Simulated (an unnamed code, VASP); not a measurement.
**SrAs2Pd2 in two plane-wave programs**

Aim: how closely do two programs agree when they are given the same cell, functional and k mesh? The structure shown comes from an earlier run, which isn't shown and may have moved the atoms alone.

Main program and level: unnamed code; plane waves, with VASP 6.6.1 beside it; LDA.

## (1) The structure

It takes space group I4/mmm (No. 139, tetragonal). The conventional cell has a = 4.340 Å, b = 4.340 Å, c = 10.017 Å, α = 90.00°, β = 90.00°, γ = 90.00°. Nearest to Sr lie 8 Pd at 3.31 Å and 10 As at 3.32 to 3.75 Å. Nearest to As lie 4 Pd at 2.50 Å and 1 As at 2.52 Å and 5 Sr at 3.32 to 3.75 Å. Nearest to Pd lie 4 As at 2.50 Å and 4 Pd at 3.07 Å and 4 Sr at 3.31 Å. Farther neighbours are not listed.

## (2) the unnamed code: elastic constants, LDA

The unnamed code runs on its default PAW (the set named soft_2) files.

Elastic constants are differences of stresses under small strains, so they test the stress and the mesh.

File input.yaml:

```yaml
crystal:
  lattice:
    - [-2.1701091928, 2.1701091928, 5.0083854703]
    - [2.1701091928, -2.1701091928, 5.0083854703]
    - [2.1701091928, 2.1701091928, -5.0083854703]
  atoms:
    - { symbol: Sr, position: [0.0, 0.0, 0.0] }
    - { symbol: As, position: [0.6257981826, 0.6257981826, 0.0] }
    - { symbol: As, position: [0.3742018174, 0.3742018174, 0.0] }
    - { symbol: Pd, position: [0.75, 0.25, 0.5] }
    - { symbol: Pd, position: [0.25, 0.75, 0.5] }
kpoints:
  mp_grid: { grid: [4, 4, 4] }
hamiltonian:
  xc: lda
scf:
  occupations: { method: methfessel_paxton, width: 0.25 }
output:
  forces: true
  stress: true
  eigenvalues: true
elastic:
  mode: relaxed_ion
  stencil: two_point
  amplitude: 0.01
```

Started as:

```
$ dft run input.yaml --threads 4 --pin off --max-ram 16384MiB --backend cpu --events-out ev --progress --plain --runs-dir out
```

Numbers of over 12 decimals in the logs are rounded to 6 here.

What it wrote:

```text
Engine: dft, aarch64-unknown-linux-gnu
Pseudopotentials: kind: paw
Pseudopotential: Sr, paw, valence charge 10, recommended cutoff 420 eV (normal), Sr.paw
Pseudopotential: As, paw, valence charge 15, recommended cutoff 420 eV (normal), As.paw
Pseudopotential: Pd, paw, valence charge 18, recommended cutoff 420 eV (normal), Pd.paw
Functional definition: SPW92
  exchange = slater_x
  correlation = pw_c
Crystal: 5 atoms, lattice volume = 94.345 Å³
Basis set: ecut = 420 eV, 1825 PW (Γ)
Bands: 46, of which v1, the nominal top of the filled ones, is band 38 counted from 1 (37 counted from 0)
Symmetry: 16 space group operations
Space group: I4/mmm (ITA 139), of the structure as read, at distance tolerance 4.6e-5 Å
k-points: 13 of 64
Non-local potential: Sr, projectors of the file, l = 0: 3, l = 1: 2, l = 2: 2
Non-local potential: As, projectors of the file, l = 0: 2, l = 1: 2, l = 2: 3, l = 3: 1
Non-local potential: Pd, projectors of the file, l = 0: 2, l = 1: 2, l = 2: 2, l = 3: 1
PAW form: soft (Blöchl's): semilocal exchange-correlation on the pseudo side does not see the compensation charge
PAW frozen core: Sr, regenerated for the run's functional, and the local potential with it (the file was generated under x = pbe(κ = 0.804, μ = 0.219515), c = pbe(β = 0.066725))
PAW frozen core: As, regenerated for the run's functional, and the local potential with it (the file was generated under x = pbe(κ = 0.804, μ = 0.219515), c = pbe(β = 0.066725))
PAW frozen core: Pd, regenerated for the run's functional, and the local potential with it (the file was generated under x = pbe(κ = 0.804, μ = 0.219515), c = pbe(β = 0.066725))
PAW one-centre angular grid: Sr, 110 points (default); XC on 64 Gauss nodes
PAW one-centre angular grid: As, 590 points (default); XC on 64 Gauss nodes
PAW one-centre angular grid: Pd, 590 points (default); XC on 64 Gauss nodes
Initial density: superposition of atomic densities (neutral atoms: chi_scale 0, normalization atom), corrected by the library's trained network
Initial wavefunctions: pseudopotential atomic-orbital guess
Functional: x = slater, c = lda
SCF iter   1: F=—  HF=-26684.962695 eV  |F-HF|=—  |Δ(HF+E_count)|=         —  Δρ=6.76e-3  dr2=2.77e-2  ethr=1.77e-3  ⟨swp⟩=6.5  Hψ=2380  notcnv=0
preconditioner: auto → Kerker (q_TF=auto, 2.632 Å⁻¹)  [metal: Δε(μ)=0.152 eV  Ē_g=10.088 eV  σ=0.250 eV  W_gap=0.47  n_scr=32 (ndim 8)  ℏωp=23.6 eV  f_vac=0.000  D(μ)=2.45/eV (n_scr^D=14)]
SCF iter   2: F=—  HF=-26684.961199 eV  |F-HF|=—  |Δ(HF+E_count)|=   1.50e-3  S|Δr|=    0.00e0  Δρ=3.52e-3  dr2=7.62e-3  ethr=3.64e-5  ⟨swp⟩=2.2  Hψ=914  notcnv=0
SCF iter   3: F=—  HF=-26684.959530 eV  |F-HF|=—  |Δ(HF+E_count)|=   1.67e-3  S|Δr|=    0.00e0  Δρ=8.23e-4  dr2=7.28e-4  ethr=1.00e-5  ⟨swp⟩=2.0  Hψ=750  notcnv=0
SCF iter   4: F=—  HF=-26684.959430 eV  |F-HF|=—  |Δ(HF+E_count)|=   1.00e-4  S|Δr|=    0.00e0  Δρ=3.16e-4  dr2=1.65e-4  ethr=9.57e-7  ⟨swp⟩=2.5  Hψ=1011  notcnv=0
SCF iter   5: F=—  HF=-26684.959400 eV  |F-HF|=—  |Δ(HF+E_count)|=   3.04e-5  S|Δr|=    0.00e0  Δρ=8.64e-5  dr2=2.03e-5  ethr=2.17e-7  ⟨swp⟩=2.2  Hψ=807  notcnv=0
SCF iter   6: F=—  HF=-26684.959383 eV  |F-HF|=—  |Δ(HF+E_count)|=   1.66e-5  S|Δr|=    0.00e0  Δρ=3.80e-5  dr2=3.44e-6  ethr=2.67e-8  ⟨swp⟩=2.0  Hψ=944  notcnv=0
SCF iter   7: F=—  HF=-26684.959385 eV  |F-HF|=—  |Δ(HF+E_count)|=   1.72e-6  S|Δr|=    0.00e0  Δρ=1.48e-5  dr2=3.46e-7  ethr=4.52e-9  ⟨swp⟩=2.0  Hψ=955  notcnv=0
SCF iter   8: F=—  HF=-26684.959385 eV  |F-HF|=—  |Δ(HF+E_count)|=   8.84e-8  S|Δr|=    0.00e0  Δρ=5.13e-6  dr2=6.03e-8  ethr=4.55e-10  ⟨swp⟩=2.0  Hψ=959  notcnv=0
SCF iter   9: F=—  HF=-26684.959385 eV  |F-HF|=—  |Δ(HF+E_count)|=   1.06e-8  S|Δr|=    0.00e0  Δρ=1.54e-6  dr2=8.12e-9  ethr=7.94e-11  ⟨swp⟩=2.0  Hψ=618  notcnv=0
SCF iter  10: F=—  HF=-26684.959385 eV  |F-HF|=—  |Δ(HF+E_count)|=   2.15e-9  S|Δr|=    0.00e0  Δρ=5.21e-7  dr2=5.51e-10  ethr=1.07e-11  ⟨swp⟩=2.0  Hψ=815  notcnv=0
SCF iter  11: F=—  HF=-26684.959385 eV  |F-HF|=—  |Δ(HF+E_count)|=  1.86e-10  S|Δr|=    0.00e0  Δρ=1.16e-7  dr2=2.68e-11  ethr=7.24e-13 (applied; sched 1.00e-12)  ⟨swp⟩=2.0  Hψ=749  notcnv=0
SCF iter  12: F=—  HF=-26684.959385 eV  |F-HF|=—  |Δ(HF+E_count)|=    0.00e0  S|Δr|=    0.00e0  Δρ=5.09e-8  dr2=3.99e-12  ethr=3.53e-14 (applied; sched 1.00e-12)  ⟨swp⟩=2.0  Hψ=815  notcnv=0  defer=9
SCF iter  13: F=—  HF=-26684.959385 eV  |F-HF|=—  |Δ(HF+E_count)|=  3.64e-12  S|Δr|=    0.00e0  Δρ=1.64e-8  dr2=2.84e-13  ethr=5.24e-15 (applied; sched 1.00e-12)  ⟨swp⟩=2.0  Hψ=818  notcnv=0  defer=24
SCF iter  14: F=-26684.959385 eV  HF=-26684.959385 eV  |F-HF|=1.09e-11  |Δ(HF+E_count)|=    0.00e0  S|Δr|=    0.00e0  Δρ=5.13e-9  dr2=2.49e-14  ethr=1.00e-12  ⟨swp⟩=9.4  Hψ=2307  notcnv=0
SCF 1 converged in 14 iterations: F = -26684.959385 eV  dr2 = 2.49e-14
[...]
iter 1 solved again at ethr=1.00e-12 eV; its pass at ethr=3.10e-3 eV (dr2=8.06e-14 eV) is discarded
SCF iter   1: F=—  HF=-26684.958947 eV  |F-HF|=—  |Δ(HF+E_count)|=         —  Δρ=3.74e-9  dr2=1.50e-14  ethr=1.00e-12  ⟨swp⟩=2.5  Hψ=3078  notcnv=0
SCF iter   2: F=-26684.958947 eV  HF=-26684.958947 eV  |F-HF|=3.64e-12  |Δ(HF+E_count)|=  3.64e-12  S|Δr|=    0.00e0  Δρ=2.36e-9  dr2=6.95e-15  ethr=1.00e-12  ⟨swp⟩=5.2  Hψ=3176  notcnv=0
SCF 52 converged in 2 iterations: F = -26684.958947 eV  dr2 = 6.95e-15
WARN: C44 and the rest of its column (C14 to C64, from strain 23), every constant that the crystal's symmetry builds from them, which can be the whole tensor where fewer than six strains are applied, and every modulus and the stability verdict built on them may be wrong in sign or size. Seen: in the pair of strain-23 cells at ±0.010; in the cell at −0.010 the ions' relaxation parts from the harmonic prediction from its forces and displacements by 231 %; the limit at this strain's size is 10.0 %. Do: rerun the whole batch at denser k-point meshes (`kpoints.mp_grid`) until the constants change by less than you need. [rest of the remark cut]
SCF converged after 14 iterations
Stability not checked: this state was not tested for a lower state beside it, because cold or Methfessel-Paxton smearing, or corrected tetrahedra, fill the levels in a way that the test cannot read (fill_not_monotonic; see scf.lower_state_search)
Free energy (F): -26684.959385 eV
Harris-Foulkes:  -26684.959385 eV  (|F-HF|=1.09e-11)
Internal energy: -26684.963142 eV  (E = F + TS)
E sigma→0 (E₀):  -26684.960324 eV
Entropy (-TS):   0.003758 eV (0.752 meV/atom)
Fermi energy:    14.182994 eV
--- Per-component energies (eV) ---
  E_band       = -884.622375
  E_kinetic    = 1489.363730
  E_local      = -8945.237409  (includes V_loc(G=0)·N_el)
  E_nonlocal   = -675.931207
  E_hartree    = 4128.070136
  E_xc         = -668.910895
  E_vxc        = -749.064361  (∫ρ·V_xc dr)
  E_paw        = -13354.118971  (= ΣΔE_a)
  E_vpaw       = -259.893826  (= ΣTr[D̂ρ^β])
  E_aug_tail   = 0.000425  (compensation charges beyond the density's cutoff)
  E_ewald      = -8664.005014
  E_core_change = 5.806063  (= ΣΔE_core)
  E_smearing   = 0.003758  (= −TS)
  E_closure    = 0.000000  (closes the sum)
  Σ components = -26684.959385   (vs F -26684.959385, Δ=0.00e0)
--- Forces (eV/Å), atoms counted from 1 ---
  atom   1  Sr    -0.00000000     0.00000000    -0.00000000
  atom   2  As     0.00000000    -0.00000000    -0.00000931
  atom   3  As     0.00000000     0.00000000     0.00000931
  atom   4  Pd     0.00000000    -0.00000000     0.00000000
  atom   5  Pd     0.00000000    -0.00000000     0.00000000
  max |Σ_I F_I| component: 5.20e-17 eV/Å
--- Stress (GPa, compression-positive) ---
        0.000235       0.000000       0.000000
        0.000000       0.000235      -0.000000
        0.000000       0.000000       0.000532
  P = ⅓ Tr σ = 0.0003 GPa (0.003 kbar)
--- Band table (eV; the first three rows and the last of 13) ---
  k-point 0: bands = [... 34 lower, 12.7544, 12.7544, 12.9376, 14.9851, 14.9851, 15.0266, 16.4667, 18.2290, ... 4 higher]
  k-point 1: bands = [... 34 lower, 11.8415, 12.4130, 13.4005, 13.5069, 13.9052, 17.5528, 17.7588, 18.2369, ... 4 higher]
  k-point 2: bands = [... 34 lower, 11.7238, 12.4237, 13.0915, 13.2243, 13.4633, 15.4016, 18.4013, 19.0780, ... 4 higher]
  k-point 12: bands = [... 34 lower, 12.7548, 12.9374, 14.4314, 15.1351, 15.6705, 16.4662, 16.9006, 16.9006, ... 4 higher]
--- Elastic constants: 4 strain directions × 2 members + reference (group order 16) ---
  dense FFT box of the reference and of every strained cell: 40×40×40
  strains applied: 11, 33, 23, 12; error gains: componentwise 1.00 (the most a stress slope's error grows in a printed constant), spectral 1.41 (1 for all six strains in a standard setting)
  C = ∂σ_k/∂η_j (tension-positive GPa; Voigt order 11 22 33 23 13 12):
       163.960     43.629     76.956      0.000      0.000      0.000
        43.629    163.960     76.956      0.000      0.000      0.000
        77.338     77.338    157.804      0.000      0.000      0.000
         0.000      0.000     -0.000     21.493      0.000      0.000
        -0.000     -0.000      0.000      0.000     21.493      0.000
         0.000      0.000      0.000      0.000      0.000     15.486
  reference stress σ⁰ (GPa):     -0.000     -0.000     -0.001      0.000     -0.000     -0.000
  C* (energy form; C + prestress term) asymmetry max|C*_kj − C*_jk| = 3.814e-1 GPa — a small one proves nothing (zero by symmetry where the batch's group is 432, −43m or m−3m); a large one is finite-difference/SCF noise where every solve meets its electron count
  moduli (Voigt/Reuss/Hill, GPa): K = 97.95/97.18/97.56   G = 30.88/24.70/27.79   E = 76.14   ν = 0.370
  mechanically stable: yes (min eigenvalue of sym C = 15.49 GPa)
  harmonic check of the ions' relaxations: strain 23: 1 of 1 pair far from harmonic (see the warning)
  the stresses are not corrected for the forces that the relaxations left standing (`elastic.f_tol`)
  strain η (Voigt 11):  stress-route row diagonal C_11 = 163.96 GPa, energy-path curvature d²(F+E_count+ΔE)/dδ²/Ω₀ = 164.01 GPa
         δ    σ_11 (GPa)             F (eV)   n_scf  n_hpsi   n_pw
    -1.000e-2      -1.6435      -26684.9545693       2    6648   1846   relax 5 steps, max|allowed force component| 3.09e-6 eV/Å
     1.000e-2       1.6358      -26684.9545751       2    6686   1893   relax 4 steps, max|allowed force component| 2.73e-6 eV/Å
  strain η (Voigt 33):  stress-route row diagonal C_33 = 157.80 GPa, energy-path curvature d²(F+E_count+ΔE)/dδ²/Ω₀ = 157.75 GPa
         δ    σ_33 (GPa)             F (eV)   n_scf  n_hpsi   n_pw
    -1.000e-2      -1.6570      -26684.9545984       2    4852   1848   relax 3 steps, max|allowed force component| 9.74e-7 eV/Å
     1.000e-2       1.4991      -26684.9548901       2    4797   1880   relax 3 steps, max|allowed force component| 3.83e-7 eV/Å
  strain η (Voigt 23):  stress-route row diagonal C_44 = 21.49 GPa, energy-path curvature d²(F+E_count+ΔE)/dδ²/Ω₀ = -80.18 GPa
         δ    σ_23 (GPa)             F (eV)   n_scf  n_hpsi   n_pw
    -1.000e-2      -0.2149      -26684.9617536       2    8979   1862   relax 11 steps, max|allowed force component| 3.00e-5 eV/Å
     1.000e-2       0.2149      -26684.9617536       2    9015   1862   relax 11 steps, max|allowed force component| 3.00e-5 eV/Å
  strain η (Voigt 12):  stress-route row diagonal C_66 = 15.49 GPa, energy-path curvature d²(F+E_count+ΔE)/dδ²/Ω₀ = 15.30 GPa
         δ    σ_12 (GPa)             F (eV)   n_scf  n_hpsi   n_pw
    -1.000e-2      -0.1549      -26684.9589471       2    6560   1858   relax 3 steps, max|allowed force component| 2.26e-7 eV/Å
     1.000e-2       0.1549      -26684.9589471       2    6594   1858   relax 3 steps, max|allowed force component| 2.28e-7 eV/Å
```

The job ended after 56 s (4 threads of Arm Neoverse V2, shared host; peak memory 0.49 GiB).

(Part 1 of 2 ends here.)

[Lines on the potential files, build, host, timing and source positions are cut from VASP's logs without a mark.]

[Logs are printed without paths, hosts, clocks, repeated set-up lines and the standing remarks that a program may print on its own settings, such as how far it seeks lower states.]

[Hosts, paths, dates, database ids (printed as entryN), source tags and the programs' standing remarks are cut or masked in the printed files.]

[VASP runs that did not converge can be left out without a line of their own.]
